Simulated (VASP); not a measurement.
# RbSr3 (Pm-3m) in VASP: further runs

The runs below take RbSr3 through single point, with PBEsol.

All numbers are computed with VASP 6.6.1; they aren't measurements. Logs are shortened: lines on timing, memory, paths and dates and some standing lists are left out, and cuts for length are marked.

## (1) The cell of the first run

The structure is cubic, space group Pm-3m (No. 221). The conventional cell has a = 6.107 Å, b = 6.107 Å, c = 6.107 Å, α = 90.00°, β = 90.00°, γ = 90.00°. Rb (site symmetry m-3m) has 12 Sr at 4.32 Å as nearest neighbours. Sr (site symmetry 4/mmm) is surrounded by 4 Rb at 4.32 Å and 8 Sr at 4.32 Å.

The cell comes from a database or a generator and needn't be the stable form of this composition.

## (2) Single point, PBEsol (strained and moved within the space group)

INCAR

```
SYSTEM = RbSr3
PREC = Accurate
ENCUT = 520
EDIFF = 1E-7
ISMEAR = 0
SIGMA = 0.1
LREAL = .False.
LASPH = .True.
NELM = 100
ALGO = Normal
ISIF = 2
LWAVE = .False.
LCHARG = .False.
GGA = PS
NBANDS = 28
```

KPOINTS

```
Automatic mesh
0
Gamma
  8 8 8
  0 0 0
```

POSCAR

```
RbSr3
1.0
    6.1073811022      0.0000000000      0.0000000000
    0.0000000000      6.1073811022      0.0000000000
    0.0000000000      0.0000000000      6.1073811022
Rb Sr
1 3
Direct
    0.0000000000      0.0000000000      0.0000000000
    0.0000000000      0.5000000000      0.5000000000
    0.5000000000      0.0000000000      0.5000000000
    0.5000000000      0.5000000000      0.0000000000
```

Potentials or basis: VASP PAW PBE potentials, release 64 (Rb_sv, Sr_sv).

The run is started by

```bash
> cat potpaw_PBE.64/Rb_sv/POTCAR potpaw_PBE.64/Sr_sv/POTCAR > POTCAR
> mpirun -np 1 vasp_std > vasp.out
```

OUTCAR:

```text
SYSTEM = RbSr3
   PREC = Accurate
   ENCUT = 520
   EDIFF = 1E-7
   ISMEAR = 0
   LREAL = .False.
   LASPH = .True.
   NELM = 100
   ISIF = 2
   GGA = PS

 ion  position               nearest neighbor table
   1  0.000  0.000  0.000-   2 4.32   3 4.32   4 4.32   2 4.32   3 4.32   2 4.32   4 4.32   2 4.32
                             3 4.32   4 4.32   3 4.32   4 4.32
   2  0.000  0.500  0.500-   1 4.32   3 4.32   4 4.32   1 4.32   4 4.32   1 4.32   3 4.32   1 4.32
                             3 4.32   4 4.32   4 4.32   3 4.32
   3  0.500  0.000  0.500-   1 4.32   2 4.32   4 4.32   1 4.32   4 4.32   2 4.32   4 4.32   4 4.32
                             1 4.32   2 4.32   1 4.32   2 4.32
   4  0.500  0.500  0.000-   1 4.32   2 4.32   3 4.32   2 4.32   3 4.32   1 4.32   3 4.32   3 4.32
                             1 4.32   2 4.32   2 4.32   1 4.32

  LATTYP: Found a simple cubic cell.
 ALAT       =     6.1073811022

  Lattice vectors:

 A1 = (   6.1073811022,   0.0000000000,   0.0000000000)
 A2 = (   0.0000000000,   6.1073811022,   0.0000000000)
 A3 = (   0.0000000000,   0.0000000000,   6.1073811022)

Analysis of symmetry for initial positions (statically):
=====================================================================
 Subroutine PRICEL returns:
 Original cell was already a primitive cell.

 Routine SETGRP: Setting up the symmetry group for a
 simple cubic supercell.

 Subroutine GETGRP returns: Found 48 space group operations
 (whereof 48 operations were pure point group operations)
 out of a pool of 48 trial point group operations.

The static configuration has the point symmetry O_h .

Analysis of symmetry for dynamics (positions and initial velocities):
=====================================================================
 Subroutine PRICEL returns:
 Original cell was already a primitive cell.

 Routine SETGRP: Setting up the symmetry group for a
 simple cubic supercell.

 Subroutine GETGRP returns: Found 48 space group operations
 (whereof 48 operations were pure point group operations)
 out of a pool of 48 trial point group operations.

The dynamic configuration has the point symmetry O_h .

 Subroutine INISYM returns: Found 48 space group operations
 (whereof 48 operations are pure point group operations),
 and found     1 'primitive' translations

----------------------------------------------------------------------------------------

                                     Primitive cell

  volume of cell :     227.8059

[... 95 lines left out ...]
   NSW    =      0    number of steps for IOM
   IBRION =     -1    ionic relax: 0-MD 1-quasi-New 2-CG
   NFREE  =      0    steps in history (QN), initial steepest desc. (CG)
   ISIF   =      2    stress and relaxation
   ISYM   =      2    0-nonsym 1-usesym 2-fastsym
   POTIM  = 0.5000    time-step for ionic-motion
   TEBEG  =    0.0;   TEEND  =   0.0 temperature during run
   PSTRESS=    0.0 pullay stress
   NELECT =      39.0000    total number of electrons
   NUPDOWN=      -1.0000    fix difference up-down
   EMIN   =  10.00;   EMAX   =-10.00  energy-range for DOS
   EFERMI =   0.00;   METHOD = LEGACY
   ISMEAR =     0;   SIGMA  =   0.10  broadening in eV -4-tet -1-fermi 0-gaus
   EFERMI_NEDOS =   21; number of points for ismear=-14 and -15
   IALGO  =     38    algorithm
   IMIX   =      4    mixing-type and parameters
     AMIX     =   0.40;   BMIX     =  1.00
     AMIX_MAG =   1.60;   BMIX_MAG =  1.00
  volume/ion in A,a.u.               =      56.95       384.33
  Fermi-wavevector in a.u.,A,eV,Ry     =   0.909023  1.717804 11.242794  0.826322
  Thomas-Fermi vector in A             =   2.033018
   LORBIT       =      0    0 simple, 1 ext, 2 COOP (PROOUT), +10 PAW based schemes
   GGA     = PS    functional components
   LHFCALC =     F    Hartree Fock is set to
   AEXX    =    0.0000 exact exchange contribution
   IVDW    =     0    specifies the selected vdW correction
   LEPSILON=     F    determine dielectric tensor
   LRPA    =     F    only Hartree local field effects (RPA)
 non-spin polarized calculation
 Gauss-broadening in eV      SIGMA  =   0.10
  energy-cutoff  :      520.00
  volume of cell :      227.81
 maximum number of plane-waves:      6166
 NGX is ok and might be reduce to    48
   NGX = 23   NGY = 23   NGZ = 23

 number of electron      38.9999999 magnetization

 Free energy of the ion-electron system (eV)
  ---------------------------------------------------
  ext. energy  EPLUGINS =         0.00000000
  ---------------------------------------------------
  free energy    TOTEN  =        -6.02622106 eV

  energy without entropy =       -6.00786883  energy(sigma->0) =       -6.01704495

 E-fermi :   1.2747     XC(G=0):  -7.2144

 val. band max:        1.2564751802   @ k =   0.3750   0.1250   0.0000
 cond. band min:       1.2943469521   @ k =   0.3750   0.1250   0.1250
 fundamental gap:      0.0378717719
 Fermi energy:         1.2746668351

 k-point     1 :       0.0000    0.0000    0.0000
  band No.  band energies     occupation
      1     -35.4930      2.00000
      2     -35.4812      2.00000
      3     -35.4812      2.00000
      4     -26.6248      2.00000
      5     -17.5358      2.00000
      6     -17.5358      2.00000
[... 733 lines left out ...]
     27       3.1103      0.00000
     28       3.4227      0.00000

 [... further k-points ...]

------------------------ aborting loop because EDIFF is reached ----------------------------------------

  FORCE on cell =-STRESS in cart. coord.  units (eV):
  Direction    XX          YY          ZZ          XY          YZ          ZX
  --------------------------------------------------------------------------------------
  -------------------------------------------------------------------------------------
  Total        0.1221626      0.1221626      0.1221626     -0.0000000      0.0000000      0.0000000
  in kB        0.8591794      0.8591794      0.8591794     -0.0000000      0.0000000      0.0000000
  external PRESSURE =       0.8591794 kB  Pullay stress =       0.0000000 kB

 VOLUME and BASIS-vectors are now :
 -----------------------------------------------------------------------------
  energy-cutoff  :      520.00
  volume of cell :      227.81
      direct lattice vectors                 reciprocal lattice vectors
     6.107381102  0.000000000  0.000000000     0.163736303  0.000000000  0.000000000
     0.000000000  6.107381102  0.000000000     0.000000000  0.163736303  0.000000000
     0.000000000  0.000000000  6.107381102     0.000000000  0.000000000  0.163736303

 POSITION                                       TOTAL-FORCE (eV/Angst)
 -----------------------------------------------------------------------------------
      0.00000      0.00000      0.00000         0.000000      0.000000      0.000000
      0.00000      3.05369      3.05369         0.000000      0.000000      0.000000
      3.05369      0.00000      3.05369         0.000000      0.000000      0.000000
      3.05369      3.05369      0.00000         0.000000      0.000000      0.000000
 -----------------------------------------------------------------------------------
    total drift:                                0.000000     -0.000000     -0.000000

  FREE ENERGIE OF THE ION-ELECTRON SYSTEM (eV)
  ---------------------------------------------------
  free  energy   TOTEN  =        -6.0262210566 eV

  energy  without entropy=       -6.0078688349  energy(sigma->0) =       -6.01704495
```

stdout:

```text
POSCAR found type information on POSCAR RbSr
 POSCAR found :  2 types and       4 ions
 scaLAPACK will be used
 -----------------------------------------------------------------------------
|                                                                             |
|                                                                             |
|     You enforced a specific xc type in the INCAR file but a different       |
|     I HOPE YOU KNOW WHAT YOU ARE DOING!                                     |
|                                                                             |
 -----------------------------------------------------------------------------

 LDA part: xc-table for (Slater+PW92), standard interpolation
 POSCAR, INCAR and KPOINTS ok, starting setup
 FFT: planning ... GRIDC
 FFT: planning ... GRID_SOFT
 FFT: planning ... GRID
 WAVECAR not read
 entering main loop
```

It took 2 min on 1 thread of AMD EPYC 9R45 (Zen 5), shared host; peak memory 0.41 GiB.

What came out:

- Free energy: -6.0262 eV
- Pressure: 0.1 GPa
- Band gap on the k mesh: none (metal or under the smearing width)

Caveat: the PAW data sets were made with another functional, which shifts forces and pressure a little.

## (3) Single point, PBEsol (strained and moved within a subgroup)

INCAR

```
SYSTEM = RbSr3
PREC = Accurate
ENCUT = 520
EDIFF = 1E-7
ISMEAR = 0
SIGMA = 0.1
LREAL = .FALSE.
LASPH = .TRUE.
NELM = 100
ALGO = Normal
ISIF = 2
LWAVE = .FALSE.
LCHARG = .TRUE.
GGA = PS
LELF = .TRUE.
LVHAR = .TRUE.
NBANDS = 28
```

KPOINTS

```
regular mesh
0
G
  6 6 6
  0 0 0
```

POSCAR

```
RbSr3
1.0
    6.3471557385      0.0624738500     -0.0447312766
    0.0624738500      6.4076304252     -0.0624738500
   -0.0447312766     -0.0624738500      6.3471557385
Rb Sr
1 3
Direct
    0.0200947333      0.0000000000      0.0200947333
    0.0111226011      0.4884817410      0.4827295927
    0.4860530729      0.0000000000      0.4860530729
    0.4827295927      0.5115182590      0.0111226011
```

Potentials or basis: VASP PAW PBE potentials, release 64 (Rb_sv, Sr_sv).

The run is started by

```bash
> cat potpaw_PBE.64/Rb_sv/POTCAR potpaw_PBE.64/Sr_sv/POTCAR > POTCAR
> mpirun -np 1 vasp_std > vasp.out
```

OUTCAR:

```text
SYSTEM = RbSr3
   PREC = Accurate
   ENCUT = 520
   EDIFF = 1E-7
   ISMEAR = 0
   LREAL = .FALSE.
   LASPH = .TRUE.
   NELM = 100
   ISIF = 2
   GGA = PS

 ion  position               nearest neighbor table
   1  0.020  0.000  0.020-   3 4.15   2 4.25   4 4.25   4 4.45   2 4.45   3 4.53   3 4.53   2 4.67
                             4 4.67   4 4.68   2 4.68   3 4.76
   2  0.011  0.488  0.483-   1 4.25   4 4.27   3 4.30   1 4.45   4 4.47   4 4.47   3 4.50   3 4.62
                             3 4.63   1 4.67   1 4.68   4 4.78
   3  0.486  0.000  0.486-   1 4.15   4 4.30   2 4.30   4 4.50   2 4.50   1 4.53   1 4.53   2 4.62
                             4 4.62   2 4.63   4 4.63   1 4.76
   4  0.483  0.512  0.011-   1 4.25   2 4.27   3 4.30   1 4.45   2 4.47   2 4.47   3 4.50   3 4.62
[... 952 lines left out ...]
  Total       -1.1569804     -1.1909116     -1.1569804     -0.3093842      0.3093842      0.1988923
  in kB       -7.1826579     -7.3933061     -7.1826579     -1.9206902      1.9206902      1.2347446
  external PRESSURE =      -7.2528740 kB  Pullay stress =       0.0000000 kB

 VOLUME and BASIS-vectors are now :
 -----------------------------------------------------------------------------
  energy-cutoff  :      520.00
  volume of cell :      258.08
      direct lattice vectors                 reciprocal lattice vectors
     6.347155738  0.062473850 -0.044731277     0.157573621 -0.001525649  0.001095476
     0.062473850  6.407630425 -0.062473850    -0.001525649  0.156093682  0.001525649
    -0.044731277 -0.062473850  6.347155738     0.001095476  0.001525649  0.157573621

 POSITION                                       TOTAL-FORCE (eV/Angst)
 -----------------------------------------------------------------------------------
      0.12665      0.00000      0.12665        -0.243124      0.000000     -0.243124
      0.07952      3.10055      3.03295        -0.155013      0.115959      0.202312
      3.06331      0.00000      3.06331         0.195825      0.000000      0.195825
      3.09542      3.30708      0.01705         0.202312     -0.115959     -0.155013
 -----------------------------------------------------------------------------------
    total drift:                                0.000033      0.000000      0.000033

  FREE ENERGIE OF THE ION-ELECTRON SYSTEM (eV)
  ---------------------------------------------------
  free  energy   TOTEN  =        -5.8428459899 eV

  energy  without entropy=       -5.8202562115  energy(sigma->0) =       -5.83155110
```

stdout:

```text
POSCAR found type information on POSCAR RbSr
 POSCAR found :  2 types and       4 ions
 scaLAPACK will be used
 -----------------------------------------------------------------------------
|                                                                             |
|                                                                             |
|     You enforced a specific xc type in the INCAR file but a different       |
|     I HOPE YOU KNOW WHAT YOU ARE DOING!                                     |
|                                                                             |
 -----------------------------------------------------------------------------

 LDA part: xc-table for (Slater+PW92), standard interpolation
 POSCAR, INCAR and KPOINTS ok, starting setup
 FFT: planning ... GRIDC
 FFT: planning ... GRID_SOFT
 FFT: planning ... GRID
 WAVECAR not read
 entering main loop
```

It took 4.2 min on 1 thread of AMD EPYC 9R45 (Zen 5), shared host; peak memory 0.57 GiB.

Results:

| Property | Result |
| --- | --- |
| Free energy | -5.8428 eV |
| Pressure | -0.7 GPa |
| Largest force | 0.344 eV/Å |
| Band gap on the k mesh | none (metal or under the smearing width) |

Forces on the atoms (eV/Å):
```
Rb  -0.243  0.000 -0.243
Sr  -0.155  0.116  0.202
Sr   0.196  0.000  0.196
Sr   0.202 -0.116 -0.155
```

Caveat: the PAW data sets were made with another functional, which shifts forces and pressure a little.

## (4) Single point, PBEsol (strained and moved within the space group)

INCAR

```
  PREC = Accurate
  ENCUT = 520
  EDIFF = 1E-7
  ISMEAR = 0
  SIGMA = 0.1
  LREAL = F
  LASPH = T
  NELM = 100
  ALGO = Normal
  ISIF = 2
  LWAVE = F
  LCHARG = T
  GGA = PS
  LELF = T
  LVHAR = T
  NBANDS = 28
```

KPOINTS

```
regular mesh
0
Gamma
  8 8 8
```

POSCAR

```
RbSr3
1.0
    6.2498214801      0.0000000000      0.0000000000
    0.0000000000      6.2498214801      0.0000000000
    0.0000000000      0.0000000000      6.2498214801
Rb Sr
1 3
Direct
    0.0000000000      0.0000000000      0.0000000000
    0.0000000000      0.5000000000      0.5000000000
    0.5000000000      0.0000000000      0.5000000000
    0.5000000000      0.5000000000      0.0000000000
```

The run is started by

```bash
> cat potpaw_PBE.64/Rb_sv/POTCAR potpaw_PBE.64/Sr_sv/POTCAR > POTCAR
> mpirun -np 1 vasp_std > vasp.out
```

Wall time 2 min (1 thread of AMD EPYC 9R45 (Zen 5), shared host); peak memory 0.42 GiB.

The run converged. Its results:

| Quantity | Value |
| --- | --- |
| Free energy | -6.0042 eV |
| Pressure | -0.5 GPa |
| Band gap on the k mesh | none (metal or under the smearing width) |

Levels at points of the mesh, in eV from the Fermi level:
```
           k point  band 16  band 17  band 18  band 19  band 20  band 21  band 22  band 23  band 24  band 25
(0.00, 0.00, 0.00)   -12.08    -3.28    -0.35    -0.35    -0.34     0.58     0.58     0.58     1.14     1.14
(0.50, 0.00, 0.00)   -12.08    -2.26    -1.94     0.22     0.43     0.79     0.79     0.82     0.82     1.02
(0.50, 0.50, 0.00)   -12.08    -1.34    -1.18    -1.18    -0.70     0.72     1.11     1.11     1.18     1.18
(0.50, 0.50, 0.50)   -12.09    -1.01    -1.01    -1.01    -0.34    -0.09     0.37     0.37     0.37     1.95
```

Caveat: the PAW data sets were made with another functional, which shifts forces and pressure a little.
